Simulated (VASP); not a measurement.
# MgMnGe (P4/nmm) in VASP: single point with PBEsol

Aim: the single point of MgMnGe with PBEsol.

All numbers are computed with VASP 6.6.1; they aren't measurements. Logs are shortened: lines on timing, memory, paths and dates and some standing lists are left out, and cuts for length are marked.

## (1) The cell of the first run

It takes space group P4/nmm (No. 129, tetragonal). Conventional cell: a = 3.846 Å, b = 3.846 Å, c = 6.412 Å, α = 90.00°, β = 90.00°, γ = 90.00°. Within 3.9 Å of Mg (site symmetry 4mm) lie 6 Ge at 2.77 to 3.64 Å and 4 Mn at 2.87 Å and 8 Mg at 3.47 to 3.85 Å. Within 3.2 Å of Mn (site symmetry -4m2) lie 4 Ge at 2.45 Å and 4 Mn at 2.72 Å and 4 Mg at 2.87 Å. Ge (site symmetry 4mm) has 4 Mn at 2.45 Å and 5 Mg at 2.77 to 2.79 Å within 3.2 Å.

## (2) Single point, PBEsol, collinear spin, ferromagnetic start

INCAR reads:

```
PREC = Accurate
ENCUT = 600
EDIFF = 1E-6
ISMEAR = 0
SIGMA = 0.1
LREAL = F
LASPH = T
NELM = 200
ALGO = Normal
ISIF = 2
LWAVE = F
LCHARG = F
ISPIN = 2
MAGMOM = 0 0 2.72 2.72 0 0
LORBIT = 11
LMAXMIX = 4
GGA = PS
NBANDS = 42
GGA_COMPAT = F
```

KPOINTS reads:

```
regular mesh
0
Gamma
  4 4 4
```

POSCAR reads:

```
MgMnGe
1.0
    3.8462036681      0.0000000000      0.0000000000
    0.0000000000      3.8462036681      0.0000000000
    0.0000000000      0.0000000000      6.4117766008
Mg Mn Ge
2 2 2
Direct
    0.5000000000      0.0000000000      0.1685141965
    0.0000000000      0.5000000000      0.8314858035
    0.0000000000      0.0000000000      0.5000000000
    0.5000000000      0.5000000000      0.5000000000
    0.5000000000      0.0000000000      0.7365853696
    0.0000000000      0.5000000000      0.2634146304
```

Potentials or basis: VASP PAW PBE potentials, release 64 (Mg, Mn_pv, Ge_d).

The run is started by

```bash
> cat potpaw_PBE.64/Mg/POTCAR potpaw_PBE.64/Mn_pv/POTCAR potpaw_PBE.64/Ge_d/POTCAR > POTCAR
> mpirun -np 1 vasp_std > vasp.out
```

OUTCAR:

```text
PREC = Accurate
   ENCUT = 600
   EDIFF = 1E-6
   ISMEAR = 0
   LREAL = F
   LASPH = T
   NELM = 200
   ISIF = 2
   ISPIN = 2
   LORBIT = 11
   GGA = PS

 ion  position               nearest neighbor table
   1  0.500  0.000  0.169-   5 2.77   6 2.79   6 2.79   6 2.79   6 2.79   3 2.87   3 2.87   4 2.87
                             4 2.87   2 3.47   2 3.47   2 3.47   2 3.47
   2  0.000  0.500  0.831-   6 2.77   5 2.79   5 2.79   5 2.79   5 2.79   3 2.87   4 2.87   4 2.87
                             3 2.87   1 3.47   1 3.47   1 3.47   1 3.47
   3  0.000  0.000  0.500-   5 2.45   6 2.45   6 2.45   5 2.45   4 2.72   4 2.72   4 2.72   4 2.72
                             1 2.87   2 2.87   2 2.87   1 2.87
   4  0.500  0.500  0.500-   5 2.45   6 2.45   5 2.45   6 2.45   3 2.72   3 2.72   3 2.72   3 2.72
                             2 2.87   1 2.87   2 2.87   1 2.87
   5  0.500  0.000  0.737-   3 2.45   4 2.45   4 2.45   3 2.45   1 2.77   2 2.79   2 2.79   2 2.79
                             2 2.79
   6  0.000  0.500  0.263-   3 2.45   4 2.45   3 2.45   4 2.45   2 2.77   1 2.79   1 2.79   1 2.79
                             1 2.79

  LATTYP: Found a simple tetragonal cell.
 ALAT       =     3.8462036681
 C/A-ratio  =     1.6670403219

  Lattice vectors:

 A1 = (   3.8462036681,   0.0000000000,   0.0000000000)
 A2 = (   0.0000000000,   3.8462036681,   0.0000000000)
 A3 = (   0.0000000000,   0.0000000000,   6.4117766008)

Analysis of symmetry for initial positions (statically):
=====================================================================
 Subroutine PRICEL returns:
 Original cell was already a primitive cell.

 Routine SETGRP: Setting up the symmetry group for a
 simple tetragonal supercell.

 Subroutine GETGRP returns: Found 16 space group operations
 (whereof  8 operations were pure point group operations)
 out of a pool of 16 trial point group operations.

The static configuration has the point symmetry D_2d.
 The point group associated with its full space group is D_4h.

Analysis of symmetry for dynamics (positions and initial velocities):
=====================================================================
 Subroutine PRICEL returns:
 Original cell was already a primitive cell.

 Routine SETGRP: Setting up the symmetry group for a
 simple tetragonal supercell.

 Subroutine GETGRP returns: Found 16 space group operations
 (whereof  8 operations were pure point group operations)
 out of a pool of 16 trial point group operations.

The dynamic configuration has the point symmetry D_2d.
 The point group associated with its full space group is D_4h.

Analysis of structural, dynamic, and magnetic symmetry:
=====================================================================
 Subroutine PRICEL returns:
 Original cell was already a primitive cell.

 Routine SETGRP: Setting up the symmetry group for a
 simple tetragonal supercell.

 Subroutine GETGRP returns: Found 16 space group operations
 (whereof  8 operations were pure point group operations)
 out of a pool of 16 trial point group operations.

The overall configuration has the point symmetry D_2d.
 The point group associated with its full space group is D_4h.

 Subroutine INISYM returns: Found 16 space group operations
 (whereof  8 operations are pure point group operations),
 and found     1 'primitive' translations

----------------------------------------------------------------------------------------

                                     Primitive cell

  volume of cell :      94.8512

  direct lattice vectors                    reciprocal lattice vectors
     3.846203668  0.000000000  0.000000000     0.259996632  0.000000000  0.000000000
     0.000000000  3.846203668  0.000000000     0.000000000  0.259996632  0.000000000
     0.000000000  0.000000000  6.411776601     0.000000000  0.000000000  0.155963013

  length of vectors
     3.846203668  3.846203668  6.411776601     0.259996632  0.259996632  0.155963013

  position of ions in fractional coordinates (direct lattice)
     0.500000000  0.000000000  0.168514196
     0.000000000  0.500000000  0.831485804
     0.000000000  0.000000000  0.500000000
     0.500000000  0.500000000  0.500000000
     0.500000000  0.000000000  0.736585370
     0.000000000  0.500000000  0.263414630

[... 54 lines left out ...]
  0.500000  0.500000  0.500000      1.000000
   k-points           NKPTS =     18   k-points in BZ     NKDIM =     18   number of bands    NBANDS=     42
   number of dos      NEDOS =    301   number of ions     NIONS =      6
   total plane-waves  NPLWV =  55296
   dimension x,y,z NGX =    32 NGY =   32 NGZ =   54
   dimension x,y,z NGXF=    64 NGYF=   64 NGZF=  108
   ions per type =               2   2   2
   NGX,Y,Z   is equivalent  to a cutoff of  13.83, 13.83, 14.00 a.u.
   NGXF,Y,Z  is equivalent  to a cutoff of  27.66, 27.66, 28.00 a.u.
 SYSTEM =  unknown system
   PREC   = accura    normal or accurate (medium, high low for compatibility)
   ISTART =      0    job   : 0-new  1-cont  2-samecut
   ICHARG =      2    charge: 1-file 2-atom 10-const
   ISPIN  =      2    spin polarized calculation?
   LNONCOLLINEAR =      F non collinear calculations
   LSORBIT =      F    spin-orbit coupling
   LASPH  =      T    aspherical Exc in radial PAW
   ENCUT  =  600.0 eV  44.10 Ry    6.64 a.u.   7.68  7.68 12.81*2*pi/ulx,y,z
   NELM   =    200;   NELMIN=  2; NELMDL= -5     # of ELM steps
   EDIFF  = 0.1E-05   stopping-criterion for ELM
   LREAL  =      F    real-space projection
   EDIFFG = 0.1E-04   stopping-criterion for IOM
   NSW    =      0    number of steps for IOM
   IBRION =     -1    ionic relax: 0-MD 1-quasi-New 2-CG
   NFREE  =      0    steps in history (QN), initial steepest desc. (CG)
   ISIF   =      2    stress and relaxation
   ISYM   =      2    0-nonsym 1-usesym 2-fastsym
   POTIM  = 0.5000    time-step for ionic-motion
   TEBEG  =    0.0;   TEEND  =   0.0 temperature during run
   PSTRESS=    0.0 pullay stress
   NELECT =      58.0000    total number of electrons
   NUPDOWN=      -1.0000    fix difference up-down
   EMIN   =  10.00;   EMAX   =-10.00  energy-range for DOS
   EFERMI =   0.00;   METHOD = LEGACY
   ISMEAR =     0;   SIGMA  =   0.10  broadening in eV -4-tet -1-fermi 0-gaus
   EFERMI_NEDOS =   21; number of points for ismear=-14 and -15
   IALGO  =     38    algorithm
   IMIX   =      4    mixing-type and parameters
     AMIX     =   0.40;   BMIX     =  1.00
     AMIX_MAG =   1.60;   BMIX_MAG =  1.00
  volume/ion in A,a.u.               =      15.81       106.68
  Fermi-wavevector in a.u.,A,eV,Ry     =   1.389536  2.625843 26.270275  1.930811
  Thomas-Fermi vector in A             =   2.513557
   LORBIT       =     11    0 simple, 1 ext, 2 COOP (PROOUT), +10 PAW based schemes
   GGA     = PS    functional components
   LHFCALC =     F    Hartree Fock is set to
   AEXX    =    0.0000 exact exchange contribution
   IVDW    =     0    specifies the selected vdW correction
   LEPSILON=     F    determine dielectric tensor
   LRPA    =     F    only Hartree local field effects (RPA)
 spin polarized calculation
 Gauss-broadening in eV      SIGMA  =   0.10
  energy-cutoff  :      600.00
  volume of cell :       94.85
 maximum number of plane-waves:      3192
 NGX is ok and might be reduce to    32
   NGX = 15   NGY = 15   NGZ = 25

 number of electron      58.0000004 magnetization       4.0122349

 Free energy of the ion-electron system (eV)
  ---------------------------------------------------
  ext. energy  EPLUGINS =         0.00000000
  ---------------------------------------------------
  free energy    TOTEN  =       -33.96944442 eV

  energy without entropy =      -33.95278218  energy(sigma->0) =      -33.96111330

 E-fermi :   6.2002     XC(G=0): -11.1989

 val. band max:        6.1745013988   @ k =   0.2500   0.2500   0.5000
 cond. band min:       6.2024503736   @ k =   0.2500   0.2500   0.2500
 fundamental gap:      0.0279489748
 Fermi energy:         6.2002435878

 spin component 1

 k-point     1 :       0.0000    0.0000    0.0000
  band No.  band energies     occupation
      1     -42.3835      1.00000
      2     -42.3571      1.00000
      3     -42.3571      1.00000
      4     -42.3492      1.00000
      5     -42.2125      1.00000
      6     -42.2125      1.00000
[... 781 lines left out ...]
     40      11.6289      0.00000
     41      12.9643      0.00000
 Fermi energy:         6.2002435878

 spin component 2

 k-point     1 :       0.0000    0.0000    0.0000
  band No.  band energies     occupation
      1     -40.2075      1.00000
      2     -40.2075      1.00000
      3     -40.1527      1.00000
      4     -40.1140      1.00000
      5     -40.0487      1.00000
      6     -40.0487      1.00000
[... 781 lines left out ...]
     40      12.3401      0.00000
     41      13.4843      0.00000
 [bands above 41 left out]

------------------------ aborting loop because EDIFF is reached ----------------------------------------

  FORCE on cell =-STRESS in cart. coord.  units (eV):
  Direction    XX          YY          ZZ          XY          YZ          ZX
  --------------------------------------------------------------------------------------
  -------------------------------------------------------------------------------------
  Total       -0.0980559     -0.0980559     -0.1256430      0.0000000     -0.0000000      0.0000000
  in kB       -1.6563088     -1.6563088     -2.1222959      0.0000000     -0.0000000      0.0000000
  external PRESSURE =      -1.8116378 kB  Pullay stress =       0.0000000 kB

 VOLUME and BASIS-vectors are now :
 -----------------------------------------------------------------------------
  energy-cutoff  :      600.00
  volume of cell :       94.85
      direct lattice vectors                 reciprocal lattice vectors
     3.846203668  0.000000000  0.000000000     0.259996632  0.000000000  0.000000000
     0.000000000  3.846203668  0.000000000     0.000000000  0.259996632  0.000000000
     0.000000000  0.000000000  6.411776601     0.000000000  0.000000000  0.155963013

 POSITION                                       TOTAL-FORCE (eV/Angst)
 -----------------------------------------------------------------------------------
      1.92310      0.00000      1.08048         0.000000     -0.000000     -0.000313
      0.00000      1.92310      5.33130        -0.000000      0.000000      0.000313
      0.00000      0.00000      3.20589        -0.000000     -0.000000      0.000000
      1.92310      1.92310      3.20589        -0.000000      0.000000      0.000000
      1.92310      0.00000      4.72282         0.000000      0.000000      0.015757
      0.00000      1.92310      1.68896        -0.000000      0.000000     -0.015757
 -----------------------------------------------------------------------------------
    total drift:                                0.000000      0.000000     -0.000000

  FREE ENERGIE OF THE ION-ELECTRON SYSTEM (eV)
  ---------------------------------------------------
  free  energy   TOTEN  =       -33.9694444159 eV

  energy  without entropy=      -33.9527821840  energy(sigma->0) =      -33.96111330

 total charge

# of ion       s       p       d       tot
------------------------------------------
    1        0.180   0.154   0.030   0.364
    2        0.180   0.154   0.030   0.364
    3        0.319   6.305   5.176  11.800
    4        0.319   6.305   5.176  11.800
    5        1.119   1.381  10.040  12.540
    6        1.119   1.381  10.040  12.540
--------------------------------------------------
tot          3.235  15.680  30.494  49.409

 magnetization (x)

# of ion       s       p       d       tot
------------------------------------------
    1       -0.006  -0.007  -0.000  -0.013
    2       -0.006  -0.007  -0.000  -0.013
    3        0.015   0.015   2.064   2.094
    4        0.015   0.015   2.064   2.094
    5       -0.009  -0.095   0.013  -0.091
    6       -0.009  -0.095   0.013  -0.091
--------------------------------------------------
tot         -0.000  -0.173   4.154   3.981
```

It took 9.7 min on 1 thread of Intel Xeon 8259CL, shared host; peak memory 0.35 GiB.

What came out:

```yaml
Free_energy: -33.9694 eV
Pressure: -0.2 GPa
Largest_force: 0.016 eV/Å
Band_gap_on_the_k_mesh: zero (filled and empty bands overlap)
Net_moment: 4.01 μB per cell
Site_moments: Mg -0.01; Mn +2.09; Ge -0.09 μB
Valence_electrons_inside_the_program's_atomic_spheres: Mg 0.36; Mn 11.80; Ge 12.54
```

Forces on the atoms (eV/Å):
```
Mg   0.000  0.000  0.000
Mg   0.000  0.000  0.000
Mn   0.000  0.000  0.000
Mn   0.000  0.000  0.000
Ge   0.000  0.000  0.016
Ge   0.000  0.000 -0.016
```

Caveat: the k points lie up to 0.41 Å⁻¹ apart, too coarse for converged energies and pressures of a metal; the PAW data sets were made with another functional, which shifts forces and pressure a little.

The gap in the log of VASP goes by the Fermi energy; the results here count the filled bands.